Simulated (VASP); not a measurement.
# FeCo (Wairauite): how cutoff and mesh change the relaxed cell, part 2 of 2

How far does the relaxed cell of FeCo (Wairauite) depend on cutoff and k mesh? The starting structure is a measured crystal structure from the Crystallography Open Database. The first relaxation on each setting starts from this cell expanded by 3 % in volume.

VASP 6.6.1.

Results so far: reference 10.95 Å³ an atom; a cutoff of 270 eV 10.79 Å³ an atom; a 9×9×9 mesh 10.89 Å³ an atom.

**5. Relaxation with a cutoff of 600 eV**

Level of this step: PBEsol, spin-polarised from a ferromagnetic start; plane waves and PAW (Co, Fe) (VASP).

Against step 2 the input has ENCUT = 600. This run starts from the cell of an earlier relaxation, which isn't shown; the restart sets up the plane waves anew.

INCAR reads:

```
SYSTEM = FeCo
PREC = Accurate
ENCUT = 600
EDIFF = 1E-06
NELM = 100
ISMEAR = 1
SIGMA = 0.15
LREAL = .FALSE.
ALGO = Normal
GGA = PS
NBANDS = 18
ISPIN = 2
MAGMOM = 2 3
LASPH = .TRUE.
LMAXMIX = 4
LORBIT = 11
LWAVE = .FALSE.
LCHARG = .FALSE.
KPAR = 4
IBRION = 2
NSW = 50
ISIF = 3
EDIFFG = -0.006
```

POSCAR reads:

```
FeCo
1.0
    2.7977949805      0.0000000000      0.0000000000
    0.0000000000      2.7977949805      0.0000000000
    0.0000000000      0.0000000000      2.7977949805
Co Fe
1 1
Direct
    0.0000000000      0.0000000000      0.0000000000
    0.5000000000      0.5000000000      0.5000000000
```

KPOINTS reads:

```
Automatic mesh
0
Gamma
16 16 16
0 0 0
```

Potentials, in the order of the species: Co and Fe (PBE family, release 64).

Launch:

```
mpirun -np 4 vasp_std
```

Log:

```text
[... set-up lines as in an earlier step ...]
 entering main loop
       N       E                     dE             d eps       ncg     rms          rms(c)
DAV:   1     0.867955133707E+02    0.86796E+02   -0.83877E+03 12384   0.138E+03
DAV:   2    -0.150648503590E+02   -0.10186E+03   -0.91801E+02 11924   0.233E+02
DAV:   3    -0.188317756649E+02   -0.37669E+01   -0.36462E+01 12824   0.584E+01
DAV:   4    -0.188880149241E+02   -0.56239E-01   -0.56193E-01 15142   0.591E+00
[...]
DAV:  12    -0.167092017677E+02   -0.16384E-04   -0.85945E-05 17474   0.170E-01    0.672E-02
DAV:  13    -0.167091980426E+02    0.37251E-05   -0.23831E-05 17566   0.890E-02    0.237E-02
DAV:  14    -0.167091979639E+02    0.78761E-07   -0.99605E-06 13024   0.574E-02
   1 F= -.16709198E+02 E0= -.16709176E+02  d E =-.167092E+02  mag=     4.4402
[...]
2 F= -.16709134E+02 E0= -.16709110E+02  d E =0.636086E-04  mag=     4.4441
[...]
3 F= -.16709191E+02 E0= -.16709168E+02  d E =0.733923E-05  mag=     4.4415
[...]
4 F= -.16709196E+02 E0= -.16709173E+02  d E =0.195383E-05  mag=     4.4409
[...]
5 F= -.16709198E+02 E0= -.16709175E+02  d E =0.146777E-06  mag=     4.4405
[...]
reached required accuracy - stopping structural energy minimisation
```

Wall time 54 s (4 MPI ranks of Intel Xeon Platinum 8488C (Sapphire Rapids), shared host); peak memory 0.98 GiB; 3.5 min of CPU time.

From OUTCAR (step 5):

```text
  Total       -0.0060296     -0.0060296     -0.0060296     -0.0000000      0.0000000     -0.0000000
  in kB       -0.4410506     -0.4410506     -0.4410506     -0.0000000      0.0000000     -0.0000000
  external PRESSURE =      -0.4410506 kB  Pullay stress =       0.0000000 kB

 POSITION                                       TOTAL-FORCE (eV/Angst)
 -----------------------------------------------------------------------------------
      0.00000      0.00000      0.00000         0.000000     -0.000000      0.000000
      1.39897      1.39897      1.39897        -0.000000      0.000000      0.000000
 -----------------------------------------------------------------------------------
    total drift:                                0.000000      0.000000     -0.000000

  FREE ENERGIE OF THE ION-ELECTRON SYSTEM (eV)
  ---------------------------------------------------
  free  energy   TOTEN  =       -16.7091978171 eV

  energy  without entropy=      -16.7091303750  energy(sigma->0) =      -16.70917534

 magnetization (x)
# of ion       s       p       d       tot
------------------------------------------
    1       -0.010  -0.047   1.789   1.733
    2       -0.002  -0.040   2.736   2.695
--------------------------------------------------
tot         -0.012  -0.086   4.526   4.428

[... 2 parts as in an earlier step ...]

[... 2 further parts left out ...]
[key lines of the parts left out:]
E-fermi :   8.5220
```

With a cutoff of 600 eV the cell ends at 10.952 Å³ an atom, +0.02 % from the reference.

**6. Relaxation with a 22×22×22 mesh**

Against step 2 the input has a 22×22×22 mesh. This run starts from the cell of an earlier relaxation, which isn't shown; the restart sets up the plane waves anew.

INCAR: that of step 5 with these lines changed.

```diff
@@ -2,3 +2,3 @@
 PREC = Accurate
-ENCUT = 600
+ENCUT = 450
 EDIFF = 1E-06
```

POSCAR reads:

```
FeCo
1.0
    2.7984886296      0.0000000000      0.0000000000
    0.0000000000      2.7984886296      0.0000000000
    0.0000000000      0.0000000000      2.7984886296
Co Fe
1 1
Direct
    0.0000000000      0.0000000000      0.0000000000
    0.5000000000      0.5000000000      0.5000000000
```

KPOINTS reads:

```
Automatic mesh
0
Gamma
22 22 22
0 0 0
```

Launch:

```
mpirun -np 4 vasp_std
```

Log:

```text
[... set-up lines as in an earlier step ...]
 entering main loop
       N       E                     dE             d eps       ncg     rms          rms(c)
DAV:   1     0.737286904774E+02    0.73729E+02   -0.68849E+03 27648   0.110E+03
DAV:   2    -0.158076685323E+02   -0.89536E+02   -0.80448E+02 26388   0.209E+02
DAV:   3    -0.188432160090E+02   -0.30355E+01   -0.29619E+01 28282   0.506E+01
DAV:   4    -0.188882543406E+02   -0.45038E-01   -0.45002E-01 33764   0.510E+00
[...]
DAV:  13    -0.167092223457E+02    0.42317E-05   -0.22515E-05 38054   0.876E-02    0.246E-02
DAV:  14    -0.167092224385E+02   -0.92826E-07   -0.11224E-05 29002   0.629E-02    0.953E-03
DAV:  15    -0.167092226224E+02   -0.18394E-06   -0.19033E-06 15770   0.256E-02
   1 F= -.16709223E+02 E0= -.16709230E+02  d E =-.167092E+02  mag=     4.4412
[...]
N       E                     dE             d eps       ncg     rms          rms(c)
DAV:   1    -0.167100111706E+02   -0.78873E-03   -0.82545E-03 27664   0.157E+00    0.257E-01
[...]
DAV:   6    -0.167092235925E+02    0.73876E-05   -0.52895E-06 29296   0.312E-02    0.380E-03
DAV:   7    -0.167092236761E+02   -0.83659E-07   -0.99495E-07 13920   0.101E-02
   2 F= -.16709224E+02 E0= -.16709226E+02  d E =-.105371E-05  mag=     4.4371
 trial-energy change:   -0.000001  1 .order   -0.000002   -0.000059    0.000056
 step:   0.5132(harm=  0.5132)  dis= 0.00000  next Energy=   -16.709238 (dE=-0.151E-04)
[...]
N       E                     dE             d eps       ncg     rms          rms(c)
DAV:   1    -0.167094301485E+02   -0.20656E-03   -0.19638E-03 27644   0.766E-01    0.126E-01
DAV:   2    -0.167095960611E+02   -0.16591E-03   -0.22796E-03 29200   0.990E-01    0.278E-01
DAV:   3    -0.167092957626E+02    0.30030E-03   -0.22970E-03 30270   0.103E+00    0.124E-01
DAV:   4    -0.167092428223E+02    0.52940E-04   -0.15124E-04 35292   0.262E-01    0.319E-02
DAV:   5    -0.167092407279E+02    0.20944E-05   -0.58865E-06 25788   0.246E-02    0.118E-02
DAV:   6    -0.167092386146E+02    0.21133E-05   -0.12657E-06 14004   0.165E-02    0.194E-03
DAV:   7    -0.167092386907E+02   -0.76097E-07   -0.38252E-07 13308   0.679E-03
   3 F= -.16709239E+02 E0= -.16709244E+02  d E =-.160683E-04  mag=     4.4391
[...]
reached required accuracy - stopping structural energy minimisation
```

Elapsed: 1.8 min, on 4 MPI ranks; peak memory 1.1 GiB; 6.2 min of CPU time.

OUTCAR, selected parts (step 6):

```text
  Total        0.0057001      0.0057001      0.0057001     -0.0000000     -0.0000000     -0.0000000
  in kB        0.4171426      0.4171426      0.4171426     -0.0000000     -0.0000000     -0.0000000
  external PRESSURE =       0.4171426 kB  Pullay stress =       0.0000000 kB

 POSITION                                       TOTAL-FORCE (eV/Angst)
 -----------------------------------------------------------------------------------
      0.00000      0.00000      0.00000         0.000000      0.000000      0.000000
      1.39875      1.39875      1.39875        -0.000000     -0.000000      0.000000
 -----------------------------------------------------------------------------------
    total drift:                               -0.000000      0.000000     -0.000000

  FREE ENERGIE OF THE ION-ELECTRON SYSTEM (eV)
  ---------------------------------------------------
  free  energy   TOTEN  =       -16.7092386907 eV

  energy  without entropy=      -16.7092532007  energy(sigma->0) =      -16.70924353

 magnetization (x)
# of ion       s       p       d       tot
------------------------------------------
    1       -0.010  -0.048   1.791   1.734
    2       -0.002  -0.041   2.736   2.693
--------------------------------------------------
tot         -0.012  -0.088   4.527   4.427

[... 1 part as in an earlier step ...]

[... 3 further parts left out ...]
[key lines of the parts left out:]
E-fermi :   8.5298
```

With a 22×22×22 mesh the cell ends at 10.947 Å³ an atom, -0.02 % from the reference.

**7. The runs compared**

| run | volume (Å³/atom) | change (%) | pressure left (GPa) | core minutes |
| --- | --- | --- | --- | --- |
| reference | 10.949 | - | -0.07 | 6.87 |
| a cutoff of 270 eV | 10.788 | -1.47 | 0.02 | 3.53 |
| a 9×9×9 mesh | 10.887 | -0.57 | 0.02 | 2.15 |
| a cutoff of 600 eV | 10.952 | 0.02 | -0.04 | 7.87 |
| a 22×22×22 mesh | 10.947 | -0.02 | 0.04 | 16.9 |

Core minutes are wall time times ranks, summed over the relaxations behind a row (those for a bulk modulus apart), on shared hosts.

**8. What came out**

```
volume of the reference                          : 10.95 Å³/atom
volume against the reference, a cutoff of 270 eV : -1.47 %
volume against the reference, a 9×9×9 mesh       : -0.57 %
volume against the reference, a cutoff of 600 eV : +0.02 %
volume against the reference, a 22×22×22 mesh    : -0.02 %
```

**Reading.** The volume moves most with a cutoff of 270 eV: -1.47 % against the reference (450 eV, 16×16×16 mesh). On finer settings it changes by +0.02 % with a cutoff of 600 eV and -0.02 % with a 22×22×22 mesh. The relaxations stop with up to 0.07 GPa left, which at a bulk modulus of 50 GPa, to name a scale, is 0.15 % of the volume. That understates it: a restart alone still moved the volume by up to 1.1 %. A cell that shrinks at the lower cutoff is the usual mark of Pulay stress, the error that a plane-wave basis makes when it is kept while the volume changes. Further runs on this material are not shown.

[Lines on the potential files, build, host, timing and source positions are cut from VASP's logs without a mark.]

[Logs are printed without paths, hosts, clocks, repeated set-up lines and the standing remarks that a program may print on its own settings, such as how far it seeks lower states.]

[Hosts, paths, dates, database ids (printed as entryN), source tags and the programs' standing remarks are cut or masked in the printed files.]
